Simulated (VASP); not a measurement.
# TaCo (Pm-3m) in VASP: a series of runs, part 2 of 2

VASP 6.6.1. The steps go on from the part before.

## (4) Single point, PBEsol, collinear spin, ferromagnetic start

File INCAR:

```
PREC = Accurate
ENCUT = 460
EDIFF = 1E-6
ISMEAR = 1
SIGMA = 0.05
LREAL = False
LASPH = True
NELM = 100
ALGO = Normal
ISIF = 2
LWAVE = False
LCHARG = False
ISPIN = 2
MAGMOM = 0 2
LORBIT = 11
LMAXMIX = 4
GGA = PS
NBANDS = 18
ADDGRID = False
```

File KPOINTS:

```
Automatic mesh
0
Gamma
  9 9 9
```

File POSCAR:

```
TaCo
1.0
    3.0683990000      0.0000000000      0.0000000000
    0.0000000000      3.0683990000      0.0000000000
    0.0000000000      0.0000000000      3.0683990000
Ta Co
1 1
Direct
    0.0000000000      0.0000000000      0.0000000000
    0.5000000000      0.5000000000      0.5000000000
```

The run is started by

```
cat potpaw_PBE.64/Ta/POTCAR potpaw_PBE.64/Co/POTCAR > POTCAR
mpirun -np 1 vasp_std > vasp.out
```

The run converged, but some of its settings lie outside the range that counts as converged, so its numbers aren't taken as properties of the crystal.

What came out:

* Free energy: -20.5184 eV
* Pressure: -7.2 GPa
* Band gap on the k mesh: none (metal or under the smearing width)
* Net moment: 1.77 μB per cell
* Site moments: Ta +0.32; Co +1.44 μB
* Valence electrons inside the program's atomic spheres: Ta 4.67; Co 8.31

Caveat: the PAW data sets were made with another functional, which shifts forces and pressure a little.

## (5) Single point, PBEsol, collinear spin, ferromagnetic start

INCAR is that of step 4.

KPOINTS is that of step 4.

File POSCAR:

```
TaCo
1.0
    3.0683990000      0.0000000000      0.0000000000
    0.0000000000      3.0683990000      0.0000000000
    0.0000000000      0.0000000000      3.0683990000
Ta Co
1 1
Direct
    0.0302610000      0.0043770000     -0.0079990000
    0.4664700000      0.4627680000      0.5181730000
```

The run is started by

```
cat potpaw_PBE.64/Ta/POTCAR potpaw_PBE.64/Co/POTCAR > POTCAR
mpirun -np 1 vasp_std > vasp.out
```

These settings aren't checked as converged: the numbers below hold their error.

What came out:

```
Free energy                                           : -20.3827 eV
Pressure                                              : -7.3 GPa
Largest force                                         : 0.852 eV/Å
Band gap on the k mesh                                : none (metal or under the smearing width)
Net moment                                            : 0.89 μB per cell
Site moments                                          : Ta +0.13; Co +0.74 μB
Valence electrons inside the program's atomic spheres : Ta 4.69; Co 8.39
```

Caveat: the PAW data sets were made with another functional, which shifts forces and pressure a little.

## (6) Single point, PBEsol, collinear spin, ferromagnetic start

Edit INCAR of step 5 so:

```diff
@@ -4,3 +4,3 @@
 ISMEAR = 1
-SIGMA = 0.05
+SIGMA = 0.02
 LREAL = False
```

KPOINTS is that of step 5.

File POSCAR:

```
TaCo
1.0
    3.0683990000      0.0000000000      0.0000000000
    0.0000000000      3.0683990000      0.0000000000
    0.0000000000      0.0000000000      3.0683990000
Ta Co
1 1
Direct
    0.0000000000      0.0000000000      0.0000000000
    0.5000000000      0.5000000000      0.5000000000
```

Potentials or basis: VASP PAW PBE potentials, release 64 (Ta, Co).

The run is started by

```
cat potpaw_PBE.64/Ta/POTCAR potpaw_PBE.64/Co/POTCAR > POTCAR
mpirun -np 1 vasp_std > vasp.out
```

OUTCAR:

```text
PREC = Accurate
   ENCUT = 460
   EDIFF = 1E-6
   ISMEAR = 1
   LREAL = False
   LASPH = True
   NELM = 100
   ISIF = 2
   ISPIN = 2
   LORBIT = 11
   GGA = PS

 Found     35 irreducible k-points:

 Following reciprocal coordinates:
            Coordinates               Weight
  0.000000  0.000000  0.000000      1.000000
  0.111111  0.000000  0.000000      6.000000
  0.222222  0.000000  0.000000      6.000000
  0.333333  0.000000  0.000000      6.000000
  0.444444  0.000000  0.000000      6.000000
[... 344 lines left out ...]
  external PRESSURE =     -70.8876310 kB  Pullay stress =       0.0000000 kB

 VOLUME and BASIS-vectors are now :
 -----------------------------------------------------------------------------
  energy-cutoff  :      460.00
  volume of cell :       28.89
      direct lattice vectors                 reciprocal lattice vectors
     3.068399000  0.000000000  0.000000000     0.325902857  0.000000000  0.000000000
     0.000000000  3.068399000  0.000000000     0.000000000  0.325902857  0.000000000
     0.000000000  0.000000000  3.068399000     0.000000000  0.000000000  0.325902857

 POSITION                                       TOTAL-FORCE (eV/Angst)
 -----------------------------------------------------------------------------------
      0.00000      0.00000      0.00000         0.000000      0.000000      0.000000
      1.53420      1.53420      1.53420         0.000000      0.000000      0.000000
 -----------------------------------------------------------------------------------
    total drift:                                0.000000      0.000000     -0.000000

  FREE ENERGIE OF THE ION-ELECTRON SYSTEM (eV)
  ---------------------------------------------------
  free  energy   TOTEN  =       -20.5182091372 eV

  energy  without entropy=      -20.5179826023  energy(sigma->0) =      -20.51813363

 total charge

# of ion       s       p       d       tot
------------------------------------------
    1        0.675   0.790   3.202   4.666
    2        0.521   0.511   7.283   8.315
--------------------------------------------------
tot          1.196   1.301  10.485  12.981

 magnetization (x)

# of ion       s       p       d       tot
------------------------------------------
    1        0.001   0.006   0.310   0.316
    2        0.033   0.028   1.371   1.432
--------------------------------------------------
tot          0.034   0.034   1.680   1.748
```

OSZICAR:

```text
N       E                     dE             d eps       ncg     rms          rms(c)
DAV:   1     0.412381396937E+02    0.41238E+02   -0.53097E+03  2560   0.744E+02
DAV:   2    -0.199181065511E+02   -0.61156E+02   -0.52935E+02  2672   0.156E+02
[... 16 lines left out ...]
DAV:  19    -0.205181844574E+02    0.12970E-03   -0.24179E-04  3714   0.252E-01    0.688E-02
DAV:  20    -0.205181852165E+02   -0.75916E-06   -0.11588E-04  3114   0.138E-01    0.766E-02
DAV:  21    -0.205181676053E+02    0.17611E-04   -0.83319E-06  3234   0.274E-02    0.985E-02
DAV:  22    -0.205182060791E+02   -0.38474E-04   -0.29372E-05  2928   0.101E-01    0.266E-02
DAV:  23    -0.205182085788E+02   -0.24997E-05   -0.84169E-06  2958   0.452E-02    0.120E-02
DAV:  24    -0.205182091372E+02   -0.55842E-06   -0.87645E-07  1434   0.760E-03
   1 F= -.20518209E+02 E0= -.20518134E+02  d E =-.226535E-03  mag=     1.7713
```

stdout:

```text
POSCAR found type information on POSCAR TaCo
 POSCAR found :  2 types and       2 ions
 scaLAPACK will be used
 -----------------------------------------------------------------------------
|                                                                             |
|                                                                             |
|     You enforced a specific xc type in the INCAR file but a different       |
|     I HOPE YOU KNOW WHAT YOU ARE DOING!                                     |
|                                                                             |
 -----------------------------------------------------------------------------

 LDA part: xc-table for (Slater+PW92), standard interpolation
 POSCAR, INCAR and KPOINTS ok, starting setup
 FFT: planning ... GRIDC
 FFT: planning ... GRID_SOFT
 FFT: planning ... GRID
 WAVECAR not read
 entering main loop
```

The run converged, but some of its settings lie outside the range that counts as converged, so its numbers aren't taken as properties of the crystal.

What came out:

- Free energy: -20.5182 eV
- Pressure: -7.1 GPa
- Band gap on the k mesh: none (metal or under the smearing width)
- Net moment: 1.77 μB per cell
- Site moments: Ta +0.32; Co +1.43 μB
- Valence electrons inside the program's atomic spheres: Ta 4.67; Co 8.31

Caveat: the PAW data sets were made with another functional, which shifts forces and pressure a little.
